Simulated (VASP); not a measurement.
# ScBC (P6_3/mmc) in VASP: further runs

The runs below take ScBC through single point, relaxation of cell and atoms, with PBEsol+D4.

Everything below comes from runs of VASP 6.6.1. Logs are shortened: lines on timing, memory, paths and dates and some standing lists are left out, and cuts for length are marked.

### Step 1. The cell of the first run

The structure is hexagonal, space group P6_3/mmc (No. 194). The conventional cell has a = 2.888 Å, b = 2.888 Å, c = 7.102 Å, α = 90.00°, β = 90.00°, γ = 120.00°. Within 3.2 Å of Sc (site symmetry -3m) lie 6 B at 2.44 Å and 6 C at 2.44 Å and 6 Sc at 2.89 Å. Within 2.2 Å of B (site symmetry -6m2) lie 3 C at 1.67 Å. C (site symmetry -6m2) has 3 B at 1.67 Å within 2.2 Å.

### Step 2. Single point, PBEsol+D4

File INCAR:

```
PREC     = Accurate       # precision mode
ENCUT    = 520            # plane-wave cutoff, eV
EDIFF    = 1E-6           # SCF threshold, eV
ISMEAR   = 1              # smearing method
SIGMA    = 0.05           # smearing width, eV
LREAL    = F              # projectors in reciprocal space
LASPH    = T              # aspherical terms in the spheres
NELM     = 80             # most SCF steps
ALGO     = Normal         # electronic algorithm
ISIF     = 2              # what is computed and relaxed
LWAVE    = F              # write WAVECAR
LCHARG   = F              # write CHGCAR
GGA      = PS             # functional
IVDW     = 13             # dispersion correction
NBANDS   = 27             # bands
```

File KPOINTS:

```
regular mesh
0
Gamma
  10 10 4
```

File POSCAR:

```
ScBC
1.0
    2.8877379837      0.0000000029      0.0000000000
   -1.4438689943      2.5008544519      0.0000000000
    0.0000000000      0.0000000000      7.1018772906
Sc B C
2 2 2
Direct
    0.0000000000      0.0000000000      0.0000000000
    0.0000000000      0.0000000000      0.5000000000
    0.6666666667      0.3333333333      0.2500000000
    0.3333333333      0.6666666667      0.7500000000
    0.6666666667      0.3333333333      0.7500000000
    0.3333333333      0.6666666667      0.2500000000
```

Potentials or basis: VASP PAW PBE potentials, release 64 (Sc_sv, B, C).

Started as:

```sh
$ cat potpaw_PBE.64/Sc_sv/POTCAR potpaw_PBE.64/B/POTCAR potpaw_PBE.64/C/POTCAR > POTCAR
$ mpirun -np 1 vasp_std > vasp.out
```

OUTCAR:

```text
PREC = Accurate
   ENCUT = 520
   EDIFF = 1E-6
   ISMEAR = 1
   LREAL = F
   LASPH = T
   NELM = 80
   ISIF = 2
   GGA = PS
   IVDW = 13

 ion  position               nearest neighbor table
   1  0.000  0.000  0.000-   3 2.44   4 2.44   5 2.44   6 2.44   4 2.44   6 2.44   3 2.44   5 2.44
                             3 2.44   5 2.44   4 2.44   6 2.44
   2  0.000  0.000  0.500-   3 2.44   4 2.44   5 2.44   6 2.44   4 2.44   6 2.44   3 2.44   5 2.44
                             3 2.44   5 2.44   4 2.44   6 2.44
   3  0.667  0.333  0.250-   6 1.67   6 1.67   6 1.67   1 2.44   2 2.44   1 2.44   2 2.44   1 2.44
                             2 2.44
   4  0.333  0.667  0.750-   5 1.67   5 1.67   5 1.67   1 2.44   2 2.44   2 2.44   1 2.44   2 2.44
                             1 2.44
   5  0.667  0.333  0.750-   4 1.67   4 1.67   4 1.67   1 2.44   2 2.44   1 2.44   2 2.44   1 2.44
                             2 2.44
   6  0.333  0.667  0.250-   3 1.67   3 1.67   3 1.67   1 2.44   2 2.44   2 2.44   1 2.44   2 2.44
                             1 2.44

  LATTYP: Found a hexagonal cell.
 ALAT       =     2.8877379837
 C/A-ratio  =     2.4593219089

  Lattice vectors:

 A1 = (   2.8877379837,   0.0000000029,   0.0000000000)
 A2 = (  -1.4438689943,   2.5008544519,   0.0000000000)
 A3 = (   0.0000000000,   0.0000000000,   7.1018772906)

Analysis of symmetry for initial positions (statically):
=====================================================================
 Subroutine PRICEL returns:
 Original cell was already a primitive cell.

 Routine SETGRP: Setting up the symmetry group for a
 hexagonal supercell.

 Subroutine GETGRP returns: Found 24 space group operations
 (whereof 12 operations were pure point group operations)
 out of a pool of 24 trial point group operations.

The static configuration has the point symmetry D_3d.
 The point group associated with its full space group is D_6h.

Analysis of symmetry for dynamics (positions and initial velocities):
=====================================================================
 Subroutine PRICEL returns:
 Original cell was already a primitive cell.

 Routine SETGRP: Setting up the symmetry group for a
 hexagonal supercell.

 Subroutine GETGRP returns: Found 24 space group operations
 (whereof 12 operations were pure point group operations)
 out of a pool of 24 trial point group operations.

The dynamic configuration has the point symmetry D_3d.
 The point group associated with its full space group is D_6h.

 Subroutine INISYM returns: Found 24 space group operations
 (whereof 12 operations are pure point group operations),
 and found     1 'primitive' translations

----------------------------------------------------------------------------------------

                                     Primitive cell

  volume of cell :      51.2884

  direct lattice vectors                    reciprocal lattice vectors
     2.887737984  0.000000003  0.000000000     0.346291805  0.199931667  0.000000000
    -1.443868994  2.500854452  0.000000000    -0.000000000  0.399863334  0.000000000
     0.000000000  0.000000000  7.101877291     0.000000000  0.000000000  0.140807840

  length of vectors
     2.887737984  2.887737984  7.101877291     0.399863334  0.399863334  0.140807840

  position of ions in fractional coordinates (direct lattice)
     0.000000000  0.000000000  0.000000000
     0.000000000  0.000000000  0.500000000
     0.666666667  0.333333333  0.250000000
     0.333333333  0.666666667  0.750000000
     0.666666667  0.333333333  0.750000000
     0.333333333  0.666666667  0.250000000

  ion indices of the primitive-cell ions
   primitive index   ion index
                 1           1
                 2           2
                 3           3
                 4           4
                 5           5
                 6           6

----------------------------------------------------------------------------------------

 KPOINTS: regular mesh

Automatic generation of k-mesh.
 Grid dimensions read from file:
 generate k-points for:   10   10    4

 Generating k-lattice:

  Cartesian coordinates                     Fractional coordinates (reciprocal lattice)
     0.034629181  0.019993167  0.000000000     0.100000000  0.000000000  0.000000000
    -0.000000000  0.039986333  0.000000000    -0.000000000  0.100000000  0.000000000
     0.000000000  0.000000000  0.035201960     0.000000000  0.000000000  0.250000000

  Length of vectors
     0.039986333  0.039986333  0.035201960

  Shift w.r.t. Gamma in fractional coordinates (k-lattice)
     0.000000000  0.000000000  0.000000000

 Subroutine IBZKPT returns following result:
 ===========================================

 Found     42 irreducible k-points:

 Following reciprocal coordinates:
            Coordinates               Weight
  0.000000  0.000000  0.000000      1.000000
  0.100000  0.000000  0.000000      6.000000
  0.200000  0.000000  0.000000      6.000000
  0.300000 -0.000000  0.000000      6.000000
  0.400000  0.000000  0.000000      6.000000
  0.500000 -0.000000  0.000000      3.000000
[... 16 lines left out ...]
  0.300000  0.100000  0.250000     24.000000
  0.400000  0.100000  0.250000     24.000000
 [... further k-points ...]
   k-points           NKPTS =     42   k-points in BZ     NKDIM =     42   number of bands    NBANDS=     27
   number of dos      NEDOS =    301   number of ions     NIONS =      6
   total plane-waves  NPLWV =  31104
   dimension x,y,z NGX =    24 NGY =   24 NGZ =   54
   dimension x,y,z NGXF=    48 NGYF=   48 NGZF=  108
   ions per type =               2   2   2
   NGX,Y,Z   is equivalent  to a cutoff of  13.82, 13.82, 12.64 a.u.
   NGXF,Y,Z  is equivalent  to a cutoff of  27.63, 27.63, 25.28 a.u.
 SYSTEM =  unknown system
   PREC   = accura    normal or accurate (medium, high low for compatibility)
   ISTART =      0    job   : 0-new  1-cont  2-samecut
   ICHARG =      2    charge: 1-file 2-atom 10-const
   ISPIN  =      1    spin polarized calculation?
   LNONCOLLINEAR =      F non collinear calculations
   LSORBIT =      F    spin-orbit coupling
   LASPH  =      T    aspherical Exc in radial PAW
   ENCUT  =  520.0 eV  38.22 Ry    6.18 a.u.   5.37  5.37 13.20*2*pi/ulx,y,z
   NELM   =     80;   NELMIN=  2; NELMDL= -5     # of ELM steps
   EDIFF  = 0.1E-05   stopping-criterion for ELM
   LREAL  =      F    real-space projection
[... 7 lines left out ...]
   TEBEG  =    0.0;   TEEND  =   0.0 temperature during run
   PSTRESS=    0.0 pullay stress
   NELECT =      36.0000    total number of electrons
   NUPDOWN=      -1.0000    fix difference up-down
   EMIN   =  10.00;   EMAX   =-10.00  energy-range for DOS
   EFERMI =   0.00;   METHOD = LEGACY
   ISMEAR =     1;   SIGMA  =   0.05  broadening in eV -4-tet -1-fermi 0-gaus
   EFERMI_NEDOS =   21; number of points for ismear=-14 and -15
   IALGO  =     38    algorithm
   IMIX   =      4    mixing-type and parameters
     AMIX     =   0.40;   BMIX     =  1.00
     AMIX_MAG =   1.60;   BMIX_MAG =  1.00
  volume/ion in A,a.u.               =       8.55        57.69
  Fermi-wavevector in a.u.,A,eV,Ry     =   1.454909  2.749380 28.800277  2.116761
  Thomas-Fermi vector in A             =   2.572005
   LORBIT       =      0    0 simple, 1 ext, 2 COOP (PROOUT), +10 PAW based schemes
   GGA     = PS    functional components
   LHFCALC =     F    Hartree Fock is set to
   AEXX    =    0.0000 exact exchange contribution
   IVDW    =    13    specifies the selected vdW correction
   LEPSILON=     F    determine dielectric tensor
   LRPA    =     F    only Hartree local field effects (RPA)
 non-spin polarized calculation
 Methfessel and Paxton  Order N= 1 SIGMA  =   0.05
  energy-cutoff  :      520.00
  volume of cell :       51.29
 maximum number of plane-waves:      1406
 NGX is ok and might be reduce to    24
   NGX = 11   NGY = 11   NGZ = 27

 number of electron      35.9999996 magnetization

 Free energy of the ion-electron system (eV)
  ---------------------------------------------------
  ext. energy  EPLUGINS =         0.00000000
  ---------------------------------------------------
  free energy    TOTEN  =       -50.79208210 eV

  energy without entropy =      -50.79157439  energy(sigma->0) =      -50.79191286

 E-fermi :   9.0697     XC(G=0): -12.9071

 val. band max:        9.0497893619   @ k =   0.3000   0.2000   0.0000
 cond. band min:       9.0745923715   @ k =   0.1000   0.1000   0.2500
 fundamental gap:      0.0248030097
 Fermi energy:         9.0696567306

 k-point     1 :       0.0000    0.0000    0.0000
  band No.  band energies     occupation
      1     -39.7342      2.00000
      2     -39.7200      2.00000
      3     -19.0646      2.00000
      4     -18.7513      2.00000
      5     -17.9634      2.00000
      6     -17.9634      2.00000
[... 19 lines left out ...]
     26      12.6585      0.00000
     27      14.1656      0.00000

 k-point     2 :       0.1000    0.0000    0.0000
  band No.  band energies     occupation
      1     -39.7160      2.00000
      2     -39.7021      2.00000
      3     -19.0317      2.00000
      4     -18.7287      2.00000
      5     -18.0793      2.00000
      6     -18.0601      2.00000
[... 19 lines left out ...]
     26      12.7228      0.00000
     27      13.9627      0.00000

 k-point     3 :       0.2000    0.0000    0.0000
  band No.  band energies     occupation
      1     -39.6682      2.00000
      2     -39.6549      2.00000
      3     -18.9443      2.00000
      4     -18.6693      2.00000
      5     -18.3728      2.00000
      6     -18.3398      2.00000
[... 594 lines left out ...]
      1     -39.5729      2.00000
      2     -39.5644      2.00000
      3     -18.8503      2.00000
      4     -18.8156      2.00000
      5     -18.7382      2.00000
      6     -18.5853      2.00000
[... 19 lines left out ...]
     26      14.0947      0.00000
     27      14.3683      0.00000

 k-point    24 :       0.4000    0.1000    0.2500
  band No.  band energies     occupation
      1     -39.5391      2.00000
      2     -39.5308      2.00000
      3     -19.0188      2.00000
      4     -18.9791      2.00000
      5     -18.6801      2.00000
      6     -18.5405      2.00000
[... 19 lines left out ...]
     26      14.3644      0.00000
     27      14.4649      0.00000

 [... further k-points ...]

------------------------ aborting loop because EDIFF is reached ----------------------------------------

  DFT-D4 for vdW energy calculation

  Edisp (eV):   -1.28138

  FORCE on cell =-STRESS in cart. coord.  units (eV):
  Direction    XX          YY          ZZ          XY          YZ          ZX
  --------------------------------------------------------------------------------------
  -------------------------------------------------------------------------------------
  Total       0.60428     0.60428     0.68078     0.00000     0.00000    -0.00000
  in kB      18.87684    18.87684    21.26668     0.00000     0.00000    -0.00000
  external pressure =       19.67 kB  Pullay stress =        0.00 kB

 VOLUME and BASIS-vectors are now :
 -----------------------------------------------------------------------------
  energy-cutoff  :      520.00
  volume of cell :       51.29
      direct lattice vectors                 reciprocal lattice vectors
     2.887737984  0.000000003  0.000000000     0.346291805  0.199931667  0.000000000
    -1.443868994  2.500854452  0.000000000    -0.000000000  0.399863334  0.000000000
     0.000000000  0.000000000  7.101877291     0.000000000  0.000000000  0.140807840

 POSITION                                       TOTAL-FORCE (eV/Angst)
 -----------------------------------------------------------------------------------
      0.00000      0.00000      0.00000        -0.000000      0.000000     -0.000000
      0.00000      0.00000      3.55094        -0.000000      0.000000     -0.000000
      1.44387      0.83362      1.77547         0.000000     -0.000000     -0.000000
     -0.00000      1.66724      5.32641        -0.000000      0.000000     -0.000000
      1.44387      0.83362      5.32641         0.000000     -0.000000      0.000000
     -0.00000      1.66724      1.77547        -0.000000      0.000000      0.000000
 -----------------------------------------------------------------------------------
    total drift:                               -0.000000      0.000000      0.000000

  FREE ENERGIE OF THE ION-ELECTRON SYSTEM (eV)
  ---------------------------------------------------
  free  energy   TOTEN  =       -52.0734667406 eV

  energy  without entropy=      -52.0729590367  energy(sigma->0) =      -52.07329751
```

Run time: 59 s. Hardware: 1 thread of Intel Xeon Platinum 8175M at 2.50GHz (Skylake/Cascade Lake), shared host; peak memory 0.21 GiB.

What came out:

* Free energy: -52.0735 eV
* Pressure: 2.0 GPa
* Band gap on the k mesh: zero (bands 18 and 19 overlap by 0.94 eV)
* Dispersion energy per atom: -0.214 eV

Caveat: the PAW data sets were made with another functional, which shifts forces and pressure a little.

### Step 3. Relaxation of cell and atoms, PBEsol+D4, target pressure 1 GPa, at which the enthalpy is minimised

This run uses another cell than the first one, of 8.98 Å³/atom.

File INCAR:

```
ALGO = Normal
EDIFF = 1E-7
EDIFFG = -0.01
ENCUT = 600
GGA = PS
IBRION = 2
ISIF = 3
ISMEAR = 1
IVDW = 13
LASPH = T
LCHARG = F
LREAL = F
LWAVE = F
NELM = 60
NSW = 80
PREC = Accurate
PSTRESS = 10.0
SIGMA = 0.05
```

File KPOINTS:

```
k-points
0
Gamma
  10 10 4
```

Edit POSCAR of step 2 so:

```diff
@@ -2,5 +2,5 @@
 1.0
-    2.8877379837      0.0000000029      0.0000000000
-   -1.4438689943      2.5008544519      0.0000000000
-    0.0000000000      0.0000000000      7.1018772906
+    2.9161490700      0.0000000000      0.0000000000
+   -1.4580745400      2.5254591800      0.0000000000
+    0.0000000000      0.0000000000      7.3161141400
 Sc B C
```

Potentials or basis: VASP PAW PBE potentials, release 64 (Sc_sv, B, C).

Started as:

```sh
$ cat potpaw_PBE.64/Sc_sv/POTCAR potpaw_PBE.64/B/POTCAR potpaw_PBE.64/C/POTCAR > POTCAR
$ mpirun -np 1 vasp_std > vasp.out
```

Run time: 3.3 min. Hardware: 1 thread of Intel Xeon Platinum 8175M at 2.50GHz (Skylake/Cascade Lake), shared host; peak memory 0.23 GiB.

It converged, with:

```yaml
Free_energy: -52.0821 eV
Relaxed_volume: 8.58 Å³/atom
Relaxed_cell: a = 2.890 Å, b = 2.890 Å, c = 7.118 Å, α = 90.00°, β = 90.00°, γ = 120.00°
Space_group_after_relaxing_to_0.1_Å: P6_3/mmc (No. 194)
Energy_change_on_relaxing_the_run_minimises_the_enthalpy: -11.3 meV/atom
Ionic_steps: 5
Pressure_after_relaxing: 1.0 GPa
Band_gap_on_the_k_mesh: zero (bands 18 and 19 overlap by 0.93 eV)
Dispersion_energy_per_atom: -0.213 eV
```

Step by step:
```
step  energy change (eV)  largest force (eV/Å)  pressure (GPa)  volume (Å³)
   1              0.0000                0.0000           -8.83        53.88
   2              0.0053                0.0000           11.15        49.70
   3             -0.0610                0.0000            1.26        51.56
   4             -0.0674                0.0000            1.06        51.49
   5             -0.0675                0.0000            1.02        51.48
```

Final structure:
```xyz
6
Lattice="2.8898 0.0000 0.0000 -1.4449 2.5026 0.0000 0.0000 0.0000 7.1180" Properties=species:S:1:pos:R:3 pbc="T T T"
Sc    0.0000    0.0000    0.0000
Sc    0.0000    0.0000    3.5590
B     1.4449    0.8342    1.7795
B     0.0000    1.6684    5.3385
C     1.4449    0.8342    5.3385
C     0.0000    1.6684    1.7795
```

Levels at points of the mesh, in eV from the Fermi level:
| k point | band 16 | band 17 | band 18 | band 19 | band 20 | band 21 |
| --- | --- | --- | --- | --- | --- | --- |
| (0.00, 0.00, 0.00) | -3.10 | -2.35 | 0.65 | 1.13 | 1.13 | 1.52 |
| (0.50, 0.00, 0.00) | -3.96 | -3.88 | -2.26 | 0.89 | 2.56 | 2.70 |
| (0.00, 0.00, 0.50) | -3.45 | -0.62 | -0.62 | 1.81 | 1.81 | 1.81 |
| (0.50, 0.00, 0.50) | -4.61 | -2.99 | -2.99 | 0.92 | 0.92 | 3.64 |

Caveat: the cell is relaxed towards a set pressure, so the run minimises the enthalpy, not the energy; the PAW data sets were made with another functional, which shifts forces and pressure a little.

The gap in the log of VASP goes by the Fermi energy; the results here count the filled bands.